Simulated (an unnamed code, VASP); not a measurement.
# PtS2 (PtS2 monolayer (from P-3m1)) in two plane-wave programs

One calculation is typed for both programs; each brings its own data sets. How far apart do they land? Of the first pair: The structure shown is the start of the unnamed-code relaxation below; VASP solves that cell, so the two are compared at the walk's first step.

Main program and level: unnamed code; plane waves, with VASP 6.6.1 beside it; PBEsol.

### 1. Starting point

The cell holds 3 atoms: 1 Pt and 2 S. Its edges and angles: a = 3.543 Å, b = 3.543 Å, c = 28.375 Å, α = 90.0°, β = 90.0°, γ = 120.0°. Vacuum lies along c. The height across the vacuum is the one that the program set for its solve, not the one typed.

### 2. The unnamed code: relaxation, PBEsol

The unnamed code runs on its PAW soft_1 files.

The two programs are compared at the cell with which this relaxation starts, whose forces are those of its first step.

input.yaml

```yaml
crystal:
  lattice:
    - [3.5432, 0.0, 0.0]
    - [-1.7716, 3.068501, 0.0]
    - [0.0, 0.0, 26.287615]
  atoms:
    - { symbol: Pt, position: [0.3333333, 0.6666667, 0.5] }
    - { symbol: S, position: [1.0, 0.0, 0.5435113] }
    - { symbol: S, position: [0.6666667, 0.3333333, 0.4564887] }
  periodic: [true, true, false]
basis:
  ecutwfc: 420
  xc_grid: 2
hamiltonian:
  xc: pbesol
  pseudopotentials: { kind: paw, paw: { folder: soft_1 }, xc_functional: pbe }
kpoints:
  mp_grid: { grid: [11, 11, 1] }
scf:
  occupations: { method: fermi_dirac, width: 0.02 }
  max_iter: 80
relax:
  f_tol: 0.005
  max_steps: 60
  cell: {}
output:
  forces: true
checkpoint:
  write: "../cell.run"
  compress: false
  write_wavefunctions: false
  write_every: 100000
```

Started as:

```sh
$ dft run input.yaml --threads 32 --pin off --max-ram 84787MiB --backend cuda --events-out ev --progress --plain --runs-dir out --max-vram 78GiB
```

What it wrote:

```text
Warning: crystal.periodic: the lattice vector that does not repeat stood 0.000° off the slab's normal, 26.288 Å along it as the deck builds it. The run solves the slab on a vector along the normal, 28 [...]
crystal.periodic: the lattice vector that does not repeat stood 0.000° off the slab's normal, 26.288 Å along it as the deck builds it. The run solves the slab on a vector along the normal, 28.375 Å lo [...]
Engine: dft, aarch64-unknown-linux-gnu
[...]
Pseudopotential: Pt, paw, valence charge 18, recommended cutoff 420 eV (normal), soft_1/Pt.paw
Pseudopotential: S, paw, valence charge 6, recommended cutoff 420 eV (normal), soft_1/S.paw
Functional definition: PBEsol
[...]
Crystal: 3 atoms, lattice volume = 308.504 Å³
Basis set: ecut = 420 eV, 5945 PW (Γ), exchange–correlation on 48×48×384 points (8 copies of the dense FFT grid, shifted against one another)
Bands: 19, of which v1, the nominal top of the filled ones, is band 15 counted from 1 (14 counted from 0)
[...]
Space group: P-3m1 (ITA 164), of the structure as read, at distance tolerance 6.8e-5 Å
k-points: 16 of 121
[...]
basis re-selected at this cell: Δ(F+E_penalty+E_count) = +7.232e-5 eV, ΔP = -0.002 N/m vs the last step (what re-selecting the basis moved, of the pressure what is left beyond the Pulay correction tha [...]
SCF converged after 7 iterations
Free energy (F): -14156.382054 eV
[...]
Fermi energy:    -5.421543 eV
--- Per-component energies (eV) ---
[...]
--- Forces (eV/Å), atoms counted from 1 ---
[...]
--- 2D stress c σ (N/m, compression-positive) ---
[...]
P = ½ c Tr σ = -0.0004 N/m
--- Band table (eV; the first three rows and the last of 16) ---
[...]
--- Relaxed structure (4 steps of the walk, 4 accepted, 1 SCFs on fresh bases) ---
[...]
```

The job ended after 3.3 s (1 × NVIDIA GB200 (shared by up to 2 runs) with 32 threads of Arm Neoverse V2, shared host; peak memory 0.98 GiB).

### 3. VASP: single point, PBEsol, start cell, pair 1

The same cell, functional, mesh and smearing now go to VASP, with its own data sets.

Lines of VASP's logs that name or quote its potential files are left out.

INCAR

```
SYSTEM = PtS2
PREC = Accurate
ENCUT = 400
EDIFF = 1E-06
NELM = 120
ISMEAR = -1
SIGMA = 0.02
LREAL = .FALSE.
ALGO = Normal
GGA = PS
NBANDS = 17
LASPH = .TRUE.
LORBIT = 11
LWAVE = .FALSE.
LCHARG = .FALSE.
ISIF = 2
LDIPOL = .TRUE.
IDIPOL = 3
DIPOL = 0.5 0.5 0.463
LVHAR = .TRUE.
GGA_COMPAT = .FALSE.
EFERMI = MIDGAP
NELMDL = -8
```

POSCAR

```
PtS2
1.0
    3.5432000000      0.0000000000      0.0000000000
   -1.7716000000      3.0685010000      0.0000000000
    0.0000000000      0.0000000000     28.3752330000
Pt S
1 2
Direct
    0.3333332790      0.6666665580      0.4632140642
    0.0000000000      0.0000000000      0.5035241825
    0.6666667210      0.3333334420      0.4229039811
```

KPOINTS

```
Automatic mesh
0
Gamma
11 11 1
0 0 0
```

Potentials, in the order of the species: Pt and S (PBE family, release 64).

Started as:

```sh
$ mpirun -np 1 vasp_std
```

What it wrote:

```text
[banner, memory and clock lines left out]
running    1 mpi-ranks, on    1 nodes
 distrk:  each k-point on    1 cores,    1 groups
 distr:  one band on    1 cores,    1 groups

 POSCAR found type information on POSCAR PtS
 POSCAR found :  2 types and       3 ions
|                                                                             |
|               ----> ADVICE to this user running VASP <----                  |
|                                                                             |
|     You enforced a specific xc type in the INCAR file but a different       |
|     [... a line on the potential file left out ...]
|     I HOPE YOU KNOW WHAT YOU ARE DOING!                                     |
|                                                                             |

 LDA part: xc-table for (Slater+PW92), standard interpolation
 POSCAR, INCAR and KPOINTS ok, starting setup
 FFT: planning ... GRIDC
 FFT: planning ... GRID_SOFT
 FFT: planning ... GRID
 WAVECAR not read
 entering main loop
       N       E                     dE             d eps       ncg     rms          rms(c)
DAV:   1     0.166970410769E+03    0.16697E+03   -0.62763E+03   544   0.749E+02
DAV:   2    -0.326374559780E+00   -0.16730E+03   -0.15799E+03   933   0.162E+02
DAV:   3    -0.179899276133E+02   -0.17664E+02   -0.17572E+02   686   0.681E+01
DAV:   4    -0.182871479629E+02   -0.29722E+00   -0.29691E+00   780   0.105E+01
DAV:   5    -0.182934063909E+02   -0.62584E-02   -0.62563E-02   789   0.139E+00
DAV:   6    -0.182936245862E+02   -0.21820E-03   -0.21819E-03   830   0.251E-01
DAV:   7    -0.182936312142E+02   -0.66280E-05   -0.66279E-05   797   0.363E-02
DAV:   8    -0.182936316022E+02   -0.38803E-06   -0.38815E-06   750   0.796E-03    0.200E+01
DAV:   9    -0.170944906786E+02    0.11991E+01   -0.75091E+00   647   0.251E+01    0.121E+01
DAV:  10    -0.169646718563E+02    0.12982E+00   -0.19634E+00   620   0.138E+01    0.462E+00
DAV:  11    -0.168810510182E+02    0.83621E-01   -0.17464E-01   653   0.429E+00    0.978E-01
DAV:  12    -0.168768484306E+02    0.42026E-02   -0.35237E-02   703   0.155E+00    0.293E-01
DAV:  13    -0.168770267175E+02   -0.17829E-03   -0.19107E-03   717   0.294E-01    0.382E-01
DAV:  14    -0.168774451687E+02   -0.41845E-03   -0.16085E-03   691   0.360E-01    0.357E-01
DAV:  15    -0.168773414096E+02    0.10376E-03   -0.44579E-04   766   0.226E-01    0.272E-01
DAV:  16    -0.168773142930E+02    0.27117E-04   -0.24279E-05   779   0.318E-02    0.241E-01
DAV:  17    -0.168772806454E+02    0.33648E-04   -0.28280E-05   689   0.279E-02    0.180E-01
DAV:  18    -0.168772735903E+02    0.70551E-05   -0.24005E-06   631   0.902E-03    0.158E-01
DAV:  19    -0.168772540251E+02    0.19565E-04   -0.24988E-05   670   0.252E-02    0.937E-02
DAV:  20    -0.168772485665E+02    0.54586E-05   -0.11209E-05   691   0.164E-02    0.447E-02
DAV:  21    -0.168772478906E+02    0.67582E-06   -0.21661E-06   570   0.771E-03
   1 F= -.16877248E+02 E0= -.16877248E+02  d E =-.205033E-20
```

Parts of OUTCAR (step 3):

```text
ion  position               nearest neighbor table
   1  0.333  0.667  0.463-   3 2.34   3 2.34   2 2.34   3 2.34   2 2.34   2 2.34
   2  0.000  0.000  0.504-   1 2.34   1 2.34   1 2.34
   3  0.667  0.333  0.423-   1 2.34   1 2.34   1 2.34

  LATTYP: Found a hexagonal cell.
 ALAT       =     3.5432000000
 C/A-ratio  =     8.0083633439

 Subroutine GETGRP returns: Found 12 space group operations
 (whereof  6 operations were pure point group operations)

The static configuration has the point symmetry C_3v.
 The point group associated with its full space group is D_3d.

 Found     16 irreducible k-points:

   k-points           NKPTS =     16   k-points in BZ     NKDIM =     16   number of bands    NBANDS=     17

   dimension x,y,z NGX =    24 NGY =   24 NGZ =  192
   dimension x,y,z NGXF=    48 NGYF=   48 NGZF=  384

   ENCUT  =  400.0 eV  29.40 Ry    5.42 a.u.   5.78  5.78 46.27*2*pi/ulx,y,z

   NELECT =      22.0000    total number of electrons

 k-points in reciprocal lattice and weights: Automatic mesh
   0.00000000  0.00000000  0.00000000       0.008
   0.09090909  0.00000000  0.00000000       0.050
   0.18181818  0.00000000  0.00000000       0.050
   0.27272727  0.00000000  0.00000000       0.050
   0.36363636  0.00000000  0.00000000       0.050
   0.45454545  0.00000000  0.00000000       0.050
   0.09090909  0.09090909  0.00000000       0.050
   0.18181818  0.09090909  0.00000000       0.099
   0.27272727  0.09090909  0.00000000       0.099
[...]
0.27272727  0.27272727  0.00000000       0.050
   0.36363636  0.27272727  0.00000000       0.050

 dipolmoment           0.000000      0.000000     -0.000005 electrons x Angstroem

 average (electrostatic) potential at core
       1 -78.3104       2 -95.3970       3 -95.3969

 E-fermi :  -3.1776

 k-point     1 :       0.0000    0.0000    0.0000
  band No.  band energies     occupation
    ...
      7      -7.3799      2.00000
      8      -4.8536      2.00000
      9      -4.8020      2.00000
     10      -4.5619      2.00000
     11      -4.5619      2.00000
     12      -0.6364      0.00000
     13      -0.6364      0.00000
     14       1.4089      0.00000
     15       1.4377      0.00000
     16       2.0832      0.00000
    ...

 k-point     2 :       0.0909    0.0000    0.0000
  band No.  band energies     occupation
    ...
      7      -7.4703      2.00000
      8      -5.4070      2.00000
      9      -4.6639      2.00000
     10      -4.5173      2.00000
     11      -4.2334      2.00000
     12      -1.2150      0.00000
     13      -0.8088      0.00000
     14       1.6364      0.00000
     15       1.7473      0.00000
     16       2.3175      0.00000
    ...

 k-point     3 :       0.1818    0.0000    0.0000
  band No.  band energies     occupation
    ...
      7      -7.6467      2.00000
      8      -6.0477      2.00000
      9      -4.5412      2.00000
     10      -4.2834      2.00000
     11      -4.2151      2.00000
     12      -2.1170      0.00000
     13      -1.0864      0.00000
     14       2.1311      0.00000
     15       2.2384      0.00000
     16       2.5449      0.00000
    ...

  Total        1.7500882      1.7500879      2.0770560     -0.0000000     -0.0000000     -0.0000000
  in kB        9.0888541      9.0888529     10.7869191     -0.0000000     -0.0000000     -0.0000000
  external PRESSURE =       9.6548754 kB  Pullay stress =       0.0000000 kB

  energy-cutoff  :      400.00
  volume of cell :      308.50
      direct lattice vectors                 reciprocal lattice vectors
     3.543200000  0.000000000  0.000000000     0.282230752  0.162946012  0.000000000
    -1.771600000  3.068501000  0.000000000     0.000000000  0.325892023  0.000000000
     0.000000000  0.000000000 28.375233000     0.000000000  0.000000000  0.035242001

 POSITION                                       TOTAL-FORCE (eV/Angst)
 -----------------------------------------------------------------------------------
      0.00000      2.04567     13.14381         0.000000      0.000000      0.000000
      0.00000      0.00000     14.28762         0.000000     -0.000000      0.926671
      1.77160      1.02283     12.00000        -0.000000      0.000000     -0.926671
 -----------------------------------------------------------------------------------
    total drift:                                0.000000     -0.000089     -0.001086

  FREE ENERGIE OF THE ION-ELECTRON SYSTEM (eV)
  ---------------------------------------------------
  free  energy   TOTEN  =       -16.8772478906 eV

  energy  without entropy=      -16.8772478906  energy(sigma->0) =      -16.87724789

 vacuum level on the upper side and lower side of the slab         2.173         2.173

 total charge
# of ion       s       p       d       tot
------------------------------------------
    1        0.727   0.873   8.030   9.630
    2        1.350   2.291   0.000   3.641
    3        1.350   2.291   0.000   3.641
--------------------------------------------------
tot          3.427   5.455   8.030  16.913

[... 3 further parts left out ...]
```

### 4. Differences

Known differences besides the potentials themselves: the unnamed code cuts the interaction across the vacuum, VASP repeats the sheet with a dipole correction (LDIPOL); the data sets hold 30 valence electrons in the unnamed code (on its PAW soft_1 files) and 22 in VASP; the cutoff is 420 eV in the unnamed code and 400 eV in VASP; the unnamed code makes its cores anew for this functional, VASP keeps those of its PBE data sets. Total energies have different zeros and are not compared.

Forces (eV/Å; atoms numbered as in POSCAR):

```tsv
atom	unnamed code x, y, z	VASP x, y, z
Pt1	0.000, 0.000, 0.000	0.000, 0.000, 0.000
S2	0.000, 0.000, 0.947	0.000, 0.000, 0.927
S3	0.000, 0.000, -0.947	0.000, 0.000, -0.927
```

The forces differ by 9.5 meV/Å r.m.s., which is 2.2 % of the r.m.s. force of 0.437 eV/Å (both taken over all components). VASP's last cycles still show a density residual of 4e-03, so its state may not be settled. Where the cell holds vacuum, a pressure given here is an average over it and none of the material.

### 5. The unnamed code: relaxation, PBEsol

This run makes the geometry at which the two programs are then compared.

The structure compared here is the end of the unnamed-code relaxation.

This is the run of step 2 again, met here at its other cell.

### 6. VASP: single point, PBEsol, relaxed cell, pair 2

The same cell, functional, mesh and smearing now go to VASP, with its own data sets.

INCAR is that of step 3.

POSCAR

```
PtS2
1.0
    3.5358289660      0.0000000000      0.0000000000
   -1.7679144830      3.0621177080      0.0000000000
    0.0000000000      0.0000000000     28.3752332102
Pt S
1 2
Direct
    0.3333333333      0.6666666667      0.4632140784
    0.0000000000      0.0000000000      0.5060957213
    0.6666666667      0.3333333333      0.4203324354
```

KPOINTS is that of step 3.

Started as:

```sh
$ mpirun -np 1 vasp_std
```

What it wrote:

```text
[banner, memory and clock lines left out]
running    1 mpi-ranks, on    1 nodes
[...]
[... a notice as in an earlier step ...]

 LDA part: xc-table for (Slater+PW92), standard interpolation
 POSCAR, INCAR and KPOINTS ok, starting setup
[...]
entering main loop
       N       E                     dE             d eps       ncg     rms          rms(c)
DAV:   1     0.165490545305E+03    0.16549E+03   -0.62130E+03   552   0.747E+02
DAV:   2     0.252465792787E+00   -0.16524E+03   -0.15739E+03   904   0.158E+02
DAV:   3    -0.179817177662E+02   -0.18234E+02   -0.18126E+02   670   0.680E+01
DAV:   4    -0.183163032273E+02   -0.33459E+00   -0.33420E+00   787   0.110E+01
[...]
DAV:  30    -0.169389318161E+02   -0.18723E-05   -0.41085E-08   601   0.109E-03    0.158E-03
DAV:  31    -0.169389329497E+02   -0.11336E-05   -0.32479E-08   569   0.888E-04    0.225E-04
DAV:  32    -0.169389334360E+02   -0.48628E-06   -0.11493E-08   591   0.492E-04
   1 F= -.16938933E+02 E0= -.16938933E+02  d E =-.517532E-21
```

From OUTCAR (step 6):

```text
  Total       -0.1225383     -0.1225383     -0.0757081      0.0000000      0.0000000     -0.0000000
  in kB       -0.6390426     -0.6390426     -0.3948210      0.0000000      0.0000000     -0.0000000
  external PRESSURE =      -0.5576354 kB  Pullay stress =       0.0000000 kB

 POSITION                                       TOTAL-FORCE (eV/Angst)
 -----------------------------------------------------------------------------------
     -0.00000      2.04141     13.14381        -0.000000      0.000000      0.000000
      0.00000      0.00000     14.36058         0.000000      0.000000     -0.021552
      1.76791      1.02071     11.92703        -0.000000     -0.000000      0.021552
 -----------------------------------------------------------------------------------
    total drift:                               -0.000000     -0.000000      0.000023

  FREE ENERGIE OF THE ION-ELECTRON SYSTEM (eV)
  ---------------------------------------------------
  free  energy   TOTEN  =       -16.9389334360 eV

  energy  without entropy=      -16.9389334360  energy(sigma->0) =      -16.93893344

[... 1 part as in an earlier step ...]

[... 2 further parts left out ...]
[key lines of the parts left out:]
E-fermi :  -3.2311
```

### 7. Differences

What differs besides the data sets and the points named for the pairs above, as far as they apply: the data sets hold 30 valence electrons in the unnamed code (on its PAW soft_1 files) and 22 in VASP. Total energies have different zeros and are not compared.

Compared:

```tsv
quantity	unnamed code	VASP	difference
gap on the k mesh (eV)	1.859	1.870	-0.011
```

The largest component of a force difference here is 22 meV/Å. A gap on the mesh is an upper bound, since the band edges may lie between its points; neither run holds spin-orbit coupling, which can move the band edges of a compound of Pt. Where the cell holds vacuum, a pressure given here is an average over it and none of the material.

### 8. Outcome

```yaml
r_m_s_force_difference_single_point_pbesol_start_cell_pair_1: 2.2 % of the r.m.s. force
difference_in_gap_on_the_k_mesh_single_point_pbesol_relaxed_cell_pair_2: -0.011 eV
r_m_s_force_difference_single_point_pbesol_relaxed_cell_pair_2: 10 meV/Å
```

What this shows: The r.m.s. force difference is 10 meV/Å (single point, PBEsol, relaxed cell, pair 2), within the 12 meV/Å picked in this series as the mark of a large difference. The data sets hold unlike numbers of valence electrons (30 in the unnamed code and 22 in VASP), so part of the differences may come from the potentials. How closely two codes agree says nothing of how well the functional describes the real material.

[Lines on the potential files, build, host, timing and source positions are cut from VASP's logs without a mark.]

[Logs are printed without paths, hosts, clocks, repeated set-up lines and the standing remarks that a program may print on its own settings, such as how far it seeks lower states.]

[Hosts, paths, dates, database ids (printed as entryN), source tags and the programs' standing remarks are cut or masked in the printed files.]

[VASP runs that did not converge can be left out without a line of their own.]
